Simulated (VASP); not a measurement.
# Ba4Ti4CO12F4 in VASP: single point with r2SCAN+D3(BJ)

Aim: the single point of Ba4Ti4CO12F4 with r2SCAN+D3(BJ).

Program: VASP 6.6.1. These are calculated values, not measurements. Logs are shortened: lines on timing, memory, paths and dates and some standing lists are left out, and cuts for length are marked.

## Step 1: The cell of the first run

The cell holds a slab with vacuum, 25 atoms: a = 5.657 Å, b = 8.034 Å, c = 19.243 Å, α = 90.00°, β = 90.00°, γ = 90.00°.

## Step 2: Single point, r2SCAN+D3(BJ)

The input, POSCAR:

```
Ba4Ti4CO12F4
1.0
    5.6567130000      0.0000000000      0.0000000000
    0.0000000000      8.0340000000      0.0000000000
    0.0000000000      0.0000000000     19.2425350000
Ba Ti O C F
4 4 12 1 4
Direct
    0.0000000000      0.0000000000      0.0519682048
    0.5494356882     -0.0379387603      0.2169048932
    0.0000000000      0.5000000000      0.0519682048
    0.5372731479      0.5201269604      0.2238946168
    0.5000076900      0.2589992532      0.0519682048
   -0.0407303676      0.2592730894      0.2108350069
    0.5000076900      0.7589992532      0.0519682048
    0.0546960753      0.7294498382      0.2172790643
    0.5000076900      0.4919965148      0.0519682048
    0.6408491999      0.2527383620     -0.0418136176
    0.7321036086      0.2722554145      0.1232685818
    0.0901937220      0.4915484192      0.1972505182
    0.6624341733      0.2210978342      0.2348443175
    0.1917721475      0.2488673139      0.1063737184
    0.5000076900      0.9919965148      0.0519682048
    0.2601687588      0.7507468260      0.1012496534
    0.7559867365      0.7329225790      0.1165023215
    0.0607419892      1.0590739358      0.2003374296
    0.8560625225      0.7393950709      0.2892030598
    0.2952067747      0.7630570077      0.2873270076
    0.1320731669      0.2362957431      0.4072800179
    0.2900978006      0.1022529251      0.4312113763
    0.2238402408      0.3835947224      0.3929367934
   -0.0142662355      0.2381628081      0.3402774115
   -0.0196403813      0.2163803834      0.4600745172
```

The input, INCAR.step1:

```
  PREC = Accurate
  ENCUT = 520
  ISMEAR = -1
  SIGMA = 0.02
  LREAL = Auto
  LASPH = True
  NELM = 80
  NBANDS = 114
  GGA = PE
  ALGO = Normal
  EDIFF = 1E-4
  LWAVE = True
  LCHARG = False
```

The input, INCAR.step2:

```
  PREC = Accurate
  ENCUT = 520
  EDIFF = 1E-7
  ISMEAR = -1
  SIGMA = 0.02
  LREAL = Auto
  LASPH = True
  NELM = 80
  ALGO = Normal
  ISIF = 2
  LWAVE = False
  LCHARG = False
  METAGGA = R2SCAN
  LMIXTAU = True
  IVDW = 12
  VDW_S6 = 1.0
  VDW_S8 = 0.78981345
  VDW_A1 = 0.49484001
  VDW_A2 = 5.73083694
  NBANDS = 114
  ISTART = 1
```

The input, KPOINTS:

```
regular mesh
0
Gamma
  2 1 1
```

Potentials or basis: VASP PAW PBE potentials, release 64 (Ba_sv, Ti_sv, O, C, F).

Run with:

```sh
> cat potpaw_PBE.64/Ba_sv/POTCAR potpaw_PBE.64/Ti_sv/POTCAR potpaw_PBE.64/O/POTCAR potpaw_PBE.64/C/POTCAR potpaw_PBE.64/F/POTCAR > POTCAR
> cp INCAR.step1 INCAR
> mpirun -np 1 vasp_std > vasp.out
> cp INCAR.step2 INCAR
> mpirun -np 1 vasp_std > vasp.out
```

OUTCAR:

```text
PREC = Accurate
   ENCUT = 520
   EDIFF = 1E-7
   ISMEAR = -1
   LREAL = Auto
   LASPH = True
   NELM = 80
   ISIF = 2
   METAGGA = R2SCAN
   IVDW = 12
   ISTART = 1
 IVDW          = 12

 ion  position               nearest neighbor table
   1  0.000  0.000  0.052-  14 2.50  16 2.66  15 2.83  15 2.83  17 2.84  18 2.91  11 2.99   7 3.43
                             7 3.43   5 3.51   5 3.51   6 3.71   3 4.02   3 4.02   2 4.08   2 4.45
   2  0.549  0.962  0.217-  13 2.20  20 2.54  19 2.85  18 2.89  17 2.91  18 3.01  15 3.20  16 3.24
                            11 3.24   6 3.33   8 3.37   8 3.41   4 3.55   7 3.58   1 4.08   1 4.45
   3  0.000  0.500  0.052-  14 2.52  17 2.64  16 2.67  11 2.74   9 2.83   9 2.83  12 2.84   5 3.43
                             5 3.43   7 3.51   7 3.51   6 3.62   8 3.69   1 4.02   1 4.02   4 4.22
   4  0.537  0.520  0.224-  13 2.51  12 2.59  20 2.68  19 2.82  17 2.95  11 2.99  12 3.18   6 3.19
                             8 3.21   9 3.32   8 3.38   2 3.55   7 3.83   3 4.22   2 4.49   3 4.50
   5  0.500  0.259  0.052-   9 1.87  11 1.90  10 1.97  14 2.04  15 2.15   3 3.43   3 3.43   1 3.51
                             1 3.51
   6  0.959  0.259  0.211-  18 1.72  13 1.77  12 2.02  11 2.12  14 2.40   4 3.19   2 3.33   3 3.62
                             1 3.71
   7  0.500  0.759  0.052-  16 1.66  15 1.87  17 1.92   9 2.15   1 3.43   1 3.43   3 3.51   3 3.51
                             2 3.58   4 3.83
   8  0.055  0.729  0.217-  19 1.78  20 1.93  12 1.96   4 3.21   2 3.37   4 3.38   2 3.41   3 3.69

   9  0.500  0.492  0.052-   5 1.87   7 2.15   3 2.83   3 2.83   4 3.32
  10  0.641  0.253  0.958-   5 1.97
  11  0.732  0.272  0.123-   5 1.90   6 2.12   3 2.74   4 2.99   1 2.99   2 3.24
  12  0.090  0.492  0.197-   8 1.96   6 2.02   4 2.59   3 2.84   4 3.18
  13  0.662  0.221  0.235-   6 1.77   2 2.20   4 2.51
  14  0.192  0.249  0.106-   5 2.04   6 2.40   1 2.50   3 2.52
  15  0.500  0.992  0.052-   7 1.87   5 2.15   1 2.83   1 2.83   2 3.20
  16  0.260  0.751  0.101-   7 1.66   1 2.66   3 2.67   2 3.24
  17  0.756  0.733  0.117-   7 1.92   3 2.64   1 2.84   2 2.91   4 2.95
  18  0.061  0.059  0.200-   6 1.72   2 2.89   1 2.91   2 3.01
  19  0.856  0.739  0.289-   8 1.78   4 2.82   2 2.85
  20  0.295  0.763  0.287-   8 1.93   2 2.54   4 2.68
  21  0.132  0.236  0.407-  23 1.32  25 1.34  22 1.47  24 1.53
  22  0.290  0.102  0.431-  21 1.47
  23  0.224  0.384  0.393-  21 1.32
  24  0.986  0.238  0.340-  21 1.53
  25  0.980  0.216  0.460-  21 1.34

  LATTYP: Found a simple orthorhombic cell.
 ALAT       =     5.6567130000
 B/A-ratio  =     1.4202594333
 C/A-ratio  =     3.4017166860

  Lattice vectors:

 A1 = (   5.6567130000,   0.0000000000,   0.0000000000)
 A2 = (   0.0000000000,   8.0340000000,   0.0000000000)
 A3 = (   0.0000000000,   0.0000000000,  19.2425350000)

Analysis of symmetry for initial positions (statically):
=====================================================================
 Subroutine PRICEL returns:
[... 166 lines left out ...]
     AMIX_MAG =   1.60;   BMIX_MAG =  1.00
  volume/ion in A,a.u.               =      34.98       236.06
  Fermi-wavevector in a.u.,A,eV,Ry     =   0.987618  1.866328 13.270987  0.975390
  Thomas-Fermi vector in A             =   2.119085
   LORBIT       =      0    0 simple, 1 ext, 2 COOP (PROOUT), +10 PAW based schemes
   METAGGA = R2SCAN    functional components
   LHFCALC =     F    Hartree Fock is set to
   AEXX    =    0.0000 exact exchange contribution
   IVDW    =    12    specifies the selected vdW correction
   LEPSILON=     F    determine dielectric tensor
   LRPA    =     F    only Hartree local field effects (RPA)
 non-spin polarized calculation
  energy-cutoff  :      520.00
  volume of cell :      874.50
 maximum number of plane-waves:     23579
   NGX = 21   NGY = 29   NGZ = 71

 number of electron     191.9999974 magnetization

 Free energy of the ion-electron system (eV)
  ---------------------------------------------------
  ext. energy  EPLUGINS =         0.00000000
  ---------------------------------------------------
  free energy    TOTEN  =      -311.66230380 eV

  energy without entropy =     -311.66230380  energy(sigma->0) =     -311.66230380

 E-fermi :  -0.8079     XC(G=0):  -4.9128

 val. band max:       -1.3226128119   @ k =   0.0000   0.0000   0.0000
 cond. band min:      -0.2756386359   @ k =   0.0000   0.0000   0.0000
 fundamental gap:      1.0469741760
 Fermi energy:        -0.8078916876

 k-point     1 :       0.0000    0.0000    0.0000
  band No.  band energies     occupation
      1     -61.6047      2.00000
      2     -61.0957      2.00000
      3     -60.8791      2.00000
      4     -60.2924      2.00000
      5     -37.3144      2.00000
      6     -36.8920      2.00000
[... 100 lines left out ...]
    107       1.4532      0.00000
    108       1.4959      0.00000

 k-point     2 :       0.5000    0.0000    0.0000
  band No.  band energies     occupation
      1     -61.6047      2.00000
      2     -61.0957      2.00000
      3     -60.8791      2.00000
      4     -60.2924      2.00000
      5     -37.3149      2.00000
      6     -36.8922      2.00000
[... 100 lines left out ...]
    107       1.5436      0.00000
    108       1.5776      0.00000
 [bands above 108 left out]

------------------------ aborting loop because EDIFF is reached ----------------------------------------

 Edisp (eV)   -1.39423

 E8    (eV) :    -0.5109

  FORCE on cell =-STRESS in cart. coord.  units (eV):
  Direction    XX          YY          ZZ          XY          YZ          ZX
  --------------------------------------------------------------------------------------
  -------------------------------------------------------------------------------------
  Total       9.33489     2.92956   -29.77091     1.54109     4.01196    -8.68362
  in kB      17.10257     5.36728   -54.54369     2.82345     7.35036   -15.90938
  external pressure =      -10.69 kB  Pullay stress =        0.00 kB

 VOLUME and BASIS-vectors are now :
 -----------------------------------------------------------------------------
  energy-cutoff  :      520.00
  volume of cell :      874.50
      direct lattice vectors                 reciprocal lattice vectors
     5.656713000  0.000000000  0.000000000     0.176781109  0.000000000  0.000000000
     0.000000000  8.034000000  0.000000000     0.000000000  0.124470998  0.000000000
     0.000000000  0.000000000 19.242535000     0.000000000  0.000000000  0.051968205

 POSITION                                       TOTAL-FORCE (eV/Angst)
 -----------------------------------------------------------------------------------
      0.00000      0.00000      1.00000        -0.552865      1.529244      0.218727
      3.10800      7.72920      4.17380        -0.920873     -1.725147     -0.591866
      0.00000      4.01700      1.00000        -0.489321     -1.349928     -0.281606
      3.03920      4.17870      4.30830        -0.049108      0.093288     -0.181929
      2.82840      2.08080      1.00000         2.177508      0.386291     -0.926100
      5.42631      2.08300      4.05700        -0.369408      0.052281     -3.554703
[... 17 lines left out ...]
      5.57601      1.91340      6.54780         1.139306     -2.217299      2.057482
      5.54561      1.73840      8.85300        -0.319652      1.903314     -1.361871
 -----------------------------------------------------------------------------------
    total drift:                               -0.034415      0.002592     -0.030850

  FREE ENERGIE OF THE ION-ELECTRON SYSTEM (eV)
  ---------------------------------------------------
  free  energy   TOTEN  =      -313.0565360081 eV

  energy  without entropy=     -313.0565360081  energy(sigma->0) =     -313.05653601
```

OUTCAR.step1:

```text
PREC = Accurate
   ENCUT = 520
   ISMEAR = -1
   LREAL = Auto
   LASPH = True
[... 501 lines left out ...]
      2.82840      2.08080      1.00000         2.040141      0.336282     -0.990431
      5.42631      2.08300      4.05700        -0.218541      0.175552     -3.301664
[... 17 lines left out ...]
      5.57601      1.91340      6.54780         0.861720     -2.180819      1.768617
      5.54561      1.73840      8.85300        -0.652977      1.789940     -0.901639
 -----------------------------------------------------------------------------------
    total drift:                               -0.025931     -0.001742     -0.015852

  FREE ENERGIE OF THE ION-ELECTRON SYSTEM (eV)
  ---------------------------------------------------
  free  energy   TOTEN  =      -170.8661336327 eV

  energy  without entropy=     -170.8661336316  energy(sigma->0) =     -170.86613363
```

Wall time 35 min (1 thread of Intel Xeon Platinum 8375C at 2.90GHz (Ice Lake), shared host); peak memory 0.94 GiB.

Results:

- Free energy: -313.0565 eV
- Largest force: 5.624 eV/Å
- Band gap on the k mesh: 1.05 eV
- Dispersion energy per atom: -0.056 eV

Forces in eV/Å, atoms in the order of the input:
```
Ba  -0.553  1.529  0.219
Ba  -0.921 -1.725 -0.592
Ba  -0.489 -1.350 -0.282
Ba  -0.049  0.093 -0.182
Ti   2.178  0.386 -0.926
Ti  -0.369  0.052 -3.555
Ti   3.590 -0.886  2.062
Ti   0.239  0.474  5.599
O   -0.651  2.469 -1.337
O   -1.053 -0.357  3.973
O    0.459 -0.252 -1.804
O   -1.120  0.571  0.974
O    1.269  2.889  3.582
O    1.747  0.093 -1.802
O    0.304 -1.266 -1.177
O   -2.943 -0.017  2.483
O   -0.545  0.997 -0.222
O    0.219 -2.570  0.650
O   -0.337 -0.360 -3.612
O   -1.125 -0.888 -3.885
C   -1.067 -1.713  0.299
F   -0.839  2.860 -3.341
F    1.238 -0.717  2.180
F    1.139 -2.217  2.057
F   -0.320  1.903 -1.362
```

Caveat: the k points lie up to 0.78 Å⁻¹ apart; there is no dipole correction, which matters where the two faces differ; the PAW data sets were made with another functional, which shifts forces and pressure a little; spin-orbit coupling is left out, which moves the levels of the heavy elements.
